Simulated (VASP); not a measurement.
# How smearing and SCF threshold change a VASP run on Li2O, part 2 of 3

Aim: find what the smearing and SCF threshold change for Li2O, and what they cost. The atoms are off their equilibrium sites, so that forces can be compared too. The series runs use LDA. The atoms of the start are displaced at random from the sites of a Fm-3m cell.

VASP 6.6.1; LDA; plane waves and PAW (Li_sv, O).

So far. Step 6 (Smearing: ISMEAR = -1, SIGMA = 0.5): Against the run before the energy at zero width moves by +2.36 meV an atom and the pressure by +0.08 GPa, after 12 cycles in 41 s. The entropy term T·S comes to 6.49 meV an atom in size.

## 7. Smearing: ISMEAR = 1, SIGMA = 0.01

The input, INCAR:

```
SYSTEM = Li2O
PREC = Accurate
ENCUT = 650
EDIFF = 1E-06
NELM = 100
ISMEAR = 1
SIGMA = 0.01
LREAL = .FALSE.
ALGO = Normal
GGA = CA
NBANDS = 12
LORBIT = 11
LWAVE = .FALSE.
LCHARG = .FALSE.
KPAR = 4
ISIF = 2
```

The input, POSCAR:

```
Li2O
1.0
    0.0000000000      2.3050000000      2.3050000000
    2.3050000000      0.0000000000      2.3050000000
    2.3050000000      2.3050000000      0.0000000000
Li O
2 1
Direct
    0.2326910000      0.2622230000      0.2607810000
    0.7326170000      0.7616450000      0.7512000000
   -0.0089490000      0.0162630000     -0.0227680000
```

The input, KPOINTS:

```
Automatic mesh
0
Gamma
8 8 8
0 0 0
```

Potentials, in the order of the species: Li_sv and O (PBE family, release 64).

Started as:

```sh
$ mpirun -np 4 vasp_std
```

The log of the run:

```text
[... set-up lines as in an earlier step ...]
 entering main loop
       N       E                     dE             d eps       ncg     rms          rms(c)
DAV:   1     0.477559551770E+02    0.47756E+02   -0.67032E+03  6248   0.125E+03
DAV:   2    -0.119624814032E+02   -0.59718E+02   -0.56859E+02  7388   0.252E+02
[... 1 cycle as in an earlier step ...]
DAV:   4    -0.173593570050E+02   -0.66100E-01   -0.66089E-01  7300   0.711E+00
DAV:   5    -0.173599742351E+02   -0.61723E-03   -0.61608E-03  8960   0.529E-01    0.699E+00
[... 2 cycles as in an earlier step ...]
DAV:   8    -0.157212070758E+02    0.27198E-01   -0.72951E-02  7256   0.258E+00    0.355E-01
DAV:   9    -0.157201072318E+02    0.10998E-02   -0.74154E-03  8024   0.785E-01    0.114E-01
DAV:  10    -0.157202728533E+02   -0.16562E-03   -0.46928E-04  7508   0.209E-01    0.715E-02
DAV:  11    -0.157202040214E+02    0.68832E-04   -0.12166E-04  6916   0.126E-01    0.623E-03
DAV:  12    -0.157202054873E+02   -0.14659E-05   -0.72649E-06  8956   0.279E-02    0.123E-03
DAV:  13    -0.157202055103E+02   -0.23021E-07   -0.41553E-07  3732   0.654E-03
   1 F= -.15720206E+02 E0= -.15720206E+02  d E =0.293322-140
```

The job ended after 43 s (4 MPI ranks of Intel Xeon Platinum 8488C (Sapphire Rapids), shared host; peak memory 0.79 GiB).

Parts of OUTCAR (step 7):

```text
  Total       -0.8930798     -0.8879884     -0.8837609      0.0434296     -0.0217811     -0.0261610
  in kB      -58.4195313    -58.0864810    -57.8099502      2.8408847     -1.4247799     -1.7112812
  external PRESSURE =     -58.1053209 kB  Pullay stress =       0.0000000 kB

 POSITION                                       TOTAL-FORCE (eV/Angst)
 -----------------------------------------------------------------------------------
      1.20552      1.13745      1.14078        -0.236380     -0.212625      0.107028
      3.48711      3.42020      3.44427        -0.047220     -0.026140      0.062143
      2.29001      4.53689      2.32186         0.283601      0.238765     -0.169171
 -----------------------------------------------------------------------------------
    total drift:                               -0.000035     -0.000002      0.000042

  FREE ENERGIE OF THE ION-ELECTRON SYSTEM (eV)
  ---------------------------------------------------
  free  energy   TOTEN  =       -15.7202055103 eV

  energy  without entropy=      -15.7202055103  energy(sigma->0) =      -15.72020551

[... 2 parts as in an earlier step ...]

[... 1 further part left out ...]
[key lines of the parts left out:]
E-fermi :   1.1971
```

Methfessel-Paxton smearing is not meant for a cell with a gap.

Against the first of the series the energy at zero width stays within 0.01 meV an atom; the pressure moves by -0.01 GPa, after 13 cycles in 43 s. The entropy term T·S comes to 0.00 meV an atom in size.

## 8. Smearing: ISMEAR = 1, SIGMA = 0.05

Changes to INCAR since step 7:

```diff
@@ -6,3 +6,3 @@
 ISMEAR = 1
-SIGMA = 0.01
+SIGMA = 0.05
 LREAL = .FALSE.
```

POSCAR is that of step 7.

KPOINTS is that of step 7.

Started as:

```sh
$ mpirun -np 4 vasp_std
```

The log of the run:

```text
[... set-up lines as in an earlier step ...]
 entering main loop
       N       E                     dE             d eps       ncg     rms          rms(c)
DAV:   1     0.477559645365E+02    0.47756E+02   -0.67032E+03  6248   0.125E+03
DAV:   2    -0.119624700792E+02   -0.59718E+02   -0.56864E+02  7388   0.252E+02
DAV:   3    -0.172932234080E+02   -0.53308E+01   -0.52849E+01 11668   0.555E+01
DAV:   4    -0.173593295566E+02   -0.66106E-01   -0.66094E-01  7300   0.711E+00
[...]
DAV:  10    -0.157202631666E+02   -0.16674E-03   -0.46927E-04  7508   0.209E-01    0.715E-02
DAV:  11    -0.157201943425E+02    0.68824E-04   -0.12164E-04  6916   0.126E-01    0.623E-03
DAV:  12    -0.157201946759E+02   -0.33347E-06   -0.72643E-06  8956   0.279E-02
   1 F= -.15720195E+02 E0= -.15720204E+02  d E =0.289659E-04
```

The job ended after 37 s (4 MPI ranks; peak memory 0.78 GiB; 2.1 min of CPU time).

Parts of OUTCAR (step 8):

```text
  Total       -0.8913191     -0.8861998     -0.8823349      0.0431857     -0.0219384     -0.0263651
  in kB      -58.3043588    -57.9694839    -57.7166660      2.8249300     -1.4350671     -1.7246356
  external PRESSURE =     -57.9968362 kB  Pullay stress =       0.0000000 kB

 POSITION                                       TOTAL-FORCE (eV/Angst)
 -----------------------------------------------------------------------------------
      1.20552      1.13745      1.14078        -0.236335     -0.212535      0.107228
      3.48711      3.42020      3.44427        -0.047425     -0.026375      0.061941
      2.29001      4.53689      2.32186         0.283760      0.238910     -0.169169
 -----------------------------------------------------------------------------------
    total drift:                                0.000061      0.000093     -0.000012

  FREE ENERGIE OF THE ION-ELECTRON SYSTEM (eV)
  ---------------------------------------------------
  free  energy   TOTEN  =       -15.7201946759 eV

  energy  without entropy=      -15.7202236418  energy(sigma->0) =      -15.72020433

[... 2 parts as in an earlier step ...]

[... 1 further part left out ...]
[key lines of the parts left out:]
E-fermi :   1.0484
```

Against the run before the energy at zero width stays within 0.01 meV an atom; the pressure moves by +0.01 GPa, after 12 cycles in 37 s. The entropy term T·S comes to 0.01 meV an atom in size.

## 9. Smearing: ISMEAR = 1, SIGMA = 0.1

Changes to INCAR since step 8:

```diff
@@ -6,3 +6,3 @@
 ISMEAR = 1
-SIGMA = 0.05
+SIGMA = 0.1
 LREAL = .FALSE.
```

POSCAR is that of step 8.

KPOINTS is that of step 8.

Started as:

```sh
$ mpirun -np 4 vasp_std
```

The log of the run:

```text
[... set-up lines as in an earlier step ...]
 entering main loop
       N       E                     dE             d eps       ncg     rms          rms(c)
DAV:   1     0.477559315232E+02    0.47756E+02   -0.67032E+03  6248   0.125E+03
DAV:   2    -0.119624587552E+02   -0.59718E+02   -0.56875E+02  7388   0.252E+02
DAV:   3    -0.172929792243E+02   -0.53305E+01   -0.52849E+01 11668   0.555E+01
DAV:   4    -0.173590836686E+02   -0.66104E-01   -0.66092E-01  7300   0.711E+00
[...]
DAV:  10    -0.157200778570E+02   -0.16678E-03   -0.46928E-04  7500   0.209E-01    0.715E-02
DAV:  11    -0.157200090158E+02    0.68841E-04   -0.12165E-04  6904   0.126E-01    0.623E-03
DAV:  12    -0.157200093489E+02   -0.33308E-06   -0.72656E-06  8952   0.279E-02
   1 F= -.15720009E+02 E0= -.15720175E+02  d E =0.497627E-03
```

Wall time 41 s (4 MPI ranks); peak memory 0.77 GiB; 2.3 min of CPU time.

From OUTCAR (step 9):

```text
  Total       -0.8917803     -0.8863562     -0.8826158      0.0432407     -0.0235418     -0.0280249
  in kB      -58.3345261    -57.9797150    -57.7350410      2.8285252     -1.5399519     -1.8332099
  external PRESSURE =     -58.0164274 kB  Pullay stress =       0.0000000 kB

 POSITION                                       TOTAL-FORCE (eV/Angst)
 -----------------------------------------------------------------------------------
      1.20552      1.13745      1.14078        -0.235074     -0.211249      0.107193
      3.48711      3.42020      3.44427        -0.048808     -0.027780      0.061863
      2.29001      4.53689      2.32186         0.283881      0.239029     -0.169056
 -----------------------------------------------------------------------------------
    total drift:                                0.000061      0.000093     -0.000012

  FREE ENERGIE OF THE ION-ELECTRON SYSTEM (eV)
  ---------------------------------------------------
  free  energy   TOTEN  =       -15.7200093489 eV

  energy  without entropy=      -15.7205069754  energy(sigma->0) =      -15.72017522

[... 2 parts as in an earlier step ...]

[... 1 further part left out ...]
[key lines of the parts left out:]
E-fermi :   1.0249
```

Against the run before the energy at zero width moves by +0.01 meV an atom while the pressure stays within 0.01 GPa, after 12 cycles in 41 s. The entropy term T·S comes to 0.17 meV an atom in size.

## 10. Smearing: ISMEAR = 1, SIGMA = 0.2

Changes to INCAR since step 9:

```diff
@@ -6,3 +6,3 @@
 ISMEAR = 1
-SIGMA = 0.1
+SIGMA = 0.2
 LREAL = .FALSE.
```

POSCAR is that of step 9.

KPOINTS is that of step 9.

Started as:

```sh
$ mpirun -np 4 vasp_std
```

The log of the run:

```text
[... set-up lines as in an earlier step ...]
 entering main loop
       N       E                     dE             d eps       ncg     rms          rms(c)
DAV:   1     0.477555815166E+02    0.47756E+02   -0.67032E+03  6248   0.125E+03
DAV:   2    -0.119624357330E+02   -0.59718E+02   -0.56862E+02  7388   0.252E+02
DAV:   3    -0.172911941124E+02   -0.53288E+01   -0.52849E+01 11668   0.555E+01
DAV:   4    -0.173572881457E+02   -0.66094E-01   -0.66081E-01  7300   0.711E+00
[...]
DAV:  10    -0.157193017700E+02   -0.16663E-03   -0.46968E-04  7508   0.209E-01    0.715E-02
DAV:  11    -0.157192329883E+02    0.68782E-04   -0.12150E-04  6904   0.126E-01    0.622E-03
DAV:  12    -0.157192333235E+02   -0.33526E-06   -0.72868E-06  8964   0.279E-02
   1 F= -.15719233E+02 E0= -.15720105E+02  d E =0.261639E-02
```

Wall time 38 s (4 MPI ranks); peak memory 0.77 GiB; 2.1 min of CPU time.

Parts of OUTCAR (step 10):

```text
  Total       -0.8935073     -0.8880353     -0.8836799      0.0434369     -0.0238585     -0.0282496
  in kB      -58.4474967    -58.0895534    -57.8046521      2.8413605     -1.5606718     -1.8479081
  external PRESSURE =     -58.1139007 kB  Pullay stress =       0.0000000 kB

 POSITION                                       TOTAL-FORCE (eV/Angst)
 -----------------------------------------------------------------------------------
      1.20552      1.13745      1.14078        -0.235069     -0.211296      0.107220
      3.48711      3.42020      3.44427        -0.049205     -0.028074      0.062154
      2.29001      4.53689      2.32186         0.284274      0.239369     -0.169374
 -----------------------------------------------------------------------------------
    total drift:                                0.000055      0.000093     -0.000012

  FREE ENERGIE OF THE ION-ELECTRON SYSTEM (eV)
  ---------------------------------------------------
  free  energy   TOTEN  =       -15.7192333235 eV

  energy  without entropy=      -15.7218497125  energy(sigma->0) =      -15.72010545

[... 2 parts as in an earlier step ...]

[... 1 further part left out ...]
[key lines of the parts left out:]
E-fermi :   1.0546
```

Against the run before the energy at zero width moves by +0.02 meV an atom and the pressure by -0.01 GPa, after 12 cycles in 38 s. The entropy term T·S comes to 0.87 meV an atom in size.

## 11. Smearing: ISMEAR = 1, SIGMA = 0.5

Changes to INCAR since step 10:

```diff
@@ -6,3 +6,3 @@
 ISMEAR = 1
-SIGMA = 0.2
+SIGMA = 0.5
 LREAL = .FALSE.
```

POSCAR is that of step 10.

KPOINTS is that of step 10.

Started as:

```sh
$ mpirun -np 4 vasp_std
```

The log of the run:

```text
[... set-up lines as in an earlier step ...]
 entering main loop
       N       E                     dE             d eps       ncg     rms          rms(c)
DAV:   1     0.477551730565E+02    0.47755E+02   -0.67032E+03  6248   0.125E+03
DAV:   2    -0.119619334361E+02   -0.59717E+02   -0.56843E+02  7388   0.252E+02
DAV:   3    -0.172674190663E+02   -0.53055E+01   -0.52814E+01 11668   0.555E+01
DAV:   4    -0.173334849184E+02   -0.66066E-01   -0.66049E-01  7300   0.711E+00
[...]
DAV:  10    -0.157056453889E+02   -0.16623E-03   -0.47143E-04  7508   0.210E-01    0.717E-02
DAV:  11    -0.157055763771E+02    0.69012E-04   -0.12269E-04  6900   0.127E-01    0.614E-03
DAV:  12    -0.157055767226E+02   -0.34548E-06   -0.73015E-06  8952   0.279E-02
   1 F= -.15705577E+02 E0= -.15718440E+02  d E =0.385903E-01
```

The job ended after 35 s (4 MPI ranks; peak memory 0.78 GiB; 1.9 min of CPU time).

From OUTCAR (step 11):

```text
  Total       -0.9182331     -0.9120758     -0.9066233      0.0432234     -0.0263791     -0.0306295
  in kB      -60.0648972    -59.6621278    -59.3054568      2.8273934     -1.7255525     -2.0035837
  external PRESSURE =     -59.6774939 kB  Pullay stress =       0.0000000 kB

 POSITION                                       TOTAL-FORCE (eV/Angst)
 -----------------------------------------------------------------------------------
      1.20552      1.13745      1.14078        -0.233602     -0.209817      0.107728
      3.48711      3.42020      3.44427        -0.052807     -0.031395      0.062738
      2.29001      4.53689      2.32186         0.286409      0.241212     -0.170466
 -----------------------------------------------------------------------------------
    total drift:                                0.000082      0.000116     -0.000028

  FREE ENERGIE OF THE ION-ELECTRON SYSTEM (eV)
  ---------------------------------------------------
  free  energy   TOTEN  =       -15.7055767226 eV

  energy  without entropy=      -15.7441669737  energy(sigma->0) =      -15.71844014

[... 2 parts as in an earlier step ...]

[... 1 further part left out ...]
[key lines of the parts left out:]
E-fermi :   1.0579
```

Against the run before the energy at zero width moves by +0.56 meV an atom and the pressure by -0.16 GPa, after 12 cycles in 35 s. The entropy term T·S comes to 12.86 meV an atom in size.

## 12. Smearing: ISMEAR = -5

Changes to INCAR since step 11:

```diff
@@ -5,4 +5,4 @@
 NELM = 100
-ISMEAR = 1
-SIGMA = 0.5
+ISMEAR = -5
+SIGMA = 0.05
 LREAL = .FALSE.
```

POSCAR is that of step 11.

KPOINTS is that of step 11.

Started as:

```sh
$ mpirun -np 4 vasp_std
```

The log of the run:

```text
[... set-up lines as in an earlier step ...]
 entering main loop
       N       E                     dE             d eps       ncg     rms          rms(c)
DAV:   1     0.477808843850E+02    0.47781E+02   -0.67032E+03  6248   0.125E+03
DAV:   2    -0.119624814032E+02   -0.59743E+02   -0.57503E+02  7388   0.252E+02
[... 6 cycles as in an earlier step ...]
DAV:   9    -0.157201072317E+02    0.11010E-02   -0.74154E-03  8024   0.785E-01    0.114E-01
[... 1 cycle as in an earlier step ...]
DAV:  11    -0.157202051538E+02    0.68832E-04   -0.12166E-04  6916   0.126E-01    0.623E-03
DAV:  12    -0.157202054873E+02   -0.33347E-06   -0.72649E-06  8956   0.279E-02
   1 F= -.15720205E+02 E0= -.15720205E+02  d E =0.000000E+00
```

Elapsed: 37 s, on 4 MPI ranks; peak memory 0.81 GiB; 2 min of CPU time.

OUTCAR, selected parts (step 12):

```text
  Total       -0.8913871     -0.8863119     -0.8821022      0.0434594     -0.0217719     -0.0261555
  in kB      -58.3088030    -57.9768166    -57.7014451      2.8428356     -1.4241795     -1.7109266
  external PRESSURE =     -57.9956882 kB  Pullay stress =       0.0000000 kB

[... 5 parts as in an earlier step ...]

[... 1 further part left out ...]
[key lines of the parts left out:]
E-fermi :   1.0248
```

Against the first of the series the energy at zero width stays within 0.01 meV an atom and the pressure within 0.01 GPa, after 12 cycles in 37 s.

## 13. The smearing series as a table

This step: convergence of LDA results with the smearing; plane waves and PAW (VASP 6.6.1).

Derived from the runs above.

Differences are taken from the run with ISMEAR = -1, SIGMA = 0.01. Results of the series, by row:

```csv
setting,status,energy less the reference (meV/atom),pressure (GPa),largest force difference (meV/Å),gap (eV),SCF cycles,wall time (s)
"ISMEAR = -1, SIGMA = 0.01",converged,0,-5.8,0,4.778,12,36
"ISMEAR = -1, SIGMA = 0.05",converged,0,-5.8,0,4.778,12,33
"ISMEAR = -1, SIGMA = 0.1",converged,0,-5.8,0,4.778,12,38
"ISMEAR = -1, SIGMA = 0.2",converged,3.67e-4,-5.8,0.001,4.778,12,37
"ISMEAR = -1, SIGMA = 0.5",converged,2.363,-5.723,0.09,4.782,12,41
"ISMEAR = 1, SIGMA = 0.01",converged,-6.67e-6,-5.811,0.124,4.778,13,43
"ISMEAR = 1, SIGMA = 0.05",converged,3.87e-4,-5.8,0.26,4.779,12,37
"ISMEAR = 1, SIGMA = 0.1",converged,0.01009,-5.802,1.591,4.78,12,41
"ISMEAR = 1, SIGMA = 0.2",converged,0.03335,-5.811,1.926,4.78,12,38
"ISMEAR = 1, SIGMA = 0.5",converged,0.5885,-5.968,5.528,4.789,12,35
ISMEAR = -5,converged,0,-5.8,0,4.778,12,37
```

## 14. SCF threshold: EDIFF = 0.01

This step: LDA; plane waves and PAW (Li_sv, O) (VASP 6.6.1).

EDIFF stops the electronic loop; forces need it tighter than energies do.

Changes to INCAR since step 12:

```diff
@@ -3,5 +3,5 @@
 ENCUT = 650
-EDIFF = 1E-06
+EDIFF = 0.01
 NELM = 100
-ISMEAR = -5
+ISMEAR = -1
 SIGMA = 0.05
```

POSCAR is that of step 12.

KPOINTS is that of step 12.

Started as:

```sh
$ mpirun -np 4 vasp_std
```

The log of the run:

```text
[... set-up lines as in an earlier step ...]
 entering main loop
       N       E                     dE             d eps       ncg     rms          rms(c)
[... 4 cycles as in an earlier step ...]
DAV:   5    -0.173599559959E+02   -0.59786E-03   -0.59784E-03  7444   0.529E-01    0.699E+00
DAV:   6    -0.158134806232E+02    0.15465E+01   -0.78905E+00  6428   0.156E+01    0.289E+00
DAV:   7    -0.157484125202E+02    0.65068E-01   -0.23347E-01  7380   0.352E+00    0.143E+00
DAV:   8    -0.157212168237E+02    0.27196E-01   -0.73062E-02  7260   0.258E+00    0.356E-01
DAV:   9    -0.157200264314E+02    0.11904E-02   -0.66349E-03  3464   0.787E-01
   1 F= -.15720026E+02 E0= -.15720026E+02  d E =-.160561E-10
```

Run time: 28 s. Hardware: 4 MPI ranks; peak memory 0.77 GiB.

OUTCAR, selected parts (step 14):

```text
   NELECT =      12.0000    total number of electrons

 E-fermi :   2.0823

 k-point     1 :       0.0000    0.0000    0.0000
  band No.  band energies     occupation
    ...
      2     -40.3972      2.00000
      3     -14.1073      2.00000
      4       0.9492      2.00000
      5       0.9957      2.00000
      6       1.0210      2.00000
      7       6.2778      0.00000
      8      12.5646      0.00000
      9      12.5888      0.00000
     10      12.6104      0.00000
     11      19.5652      0.00000
    ...

  Total       -0.8830262     -0.8778513     -0.8738281      0.0445967     -0.0225541     -0.0270759
  in kB      -57.7618874    -57.4233823    -57.1602073      2.9172314     -1.4753451     -1.7711342
  external PRESSURE =     -57.4484923 kB  Pullay stress =       0.0000000 kB

 POSITION                                       TOTAL-FORCE (eV/Angst)
 -----------------------------------------------------------------------------------
      1.20552      1.13745      1.14078        -0.232559     -0.208917      0.106031
      3.48711      3.42020      3.44427        -0.049827     -0.028842      0.062345
      2.29001      4.53689      2.32186         0.282385      0.237760     -0.168376
 -----------------------------------------------------------------------------------
    total drift:                                0.009379      0.007957     -0.006482

  FREE ENERGIE OF THE ION-ELECTRON SYSTEM (eV)
  ---------------------------------------------------
  free  energy   TOTEN  =       -15.7200264314 eV

  energy  without entropy=      -15.7200264314  energy(sigma->0) =      -15.72002643

[... 8 parts as in an earlier step ...]

[... 9 further parts left out ...]
```

Numbers from this step:

```yaml
scf_cycles: 9
fermi_energy: 2.082 eV
pressure: -5.745 GPa
gap_on_the_k_mesh: 4.764 eV
least_direct_gap_on_the_k_mesh: 5.257 eV
```

The series starts at -5.2400 eV an atom and -5.74 GPa, after 9 cycles in 28 s.

(Part 2 of 3 ends here.)

[Lines on the potential files, build, host, timing and source positions are cut from VASP's logs without a mark.]

[Logs are printed without paths, hosts, clocks, repeated set-up lines and the standing remarks that a program may print on its own settings, such as how far it seeks lower states.]

[Hosts, paths, dates, database ids (printed as entryN), source tags and the programs' standing remarks are cut or masked in the printed files.]

[A measured line is paired with the nearest computed mode of its activity, which favours agreement.]

[In band tables of VASP the shares of atoms and orbitals are scaled to a sum of 1 inside the atoms' spheres.]
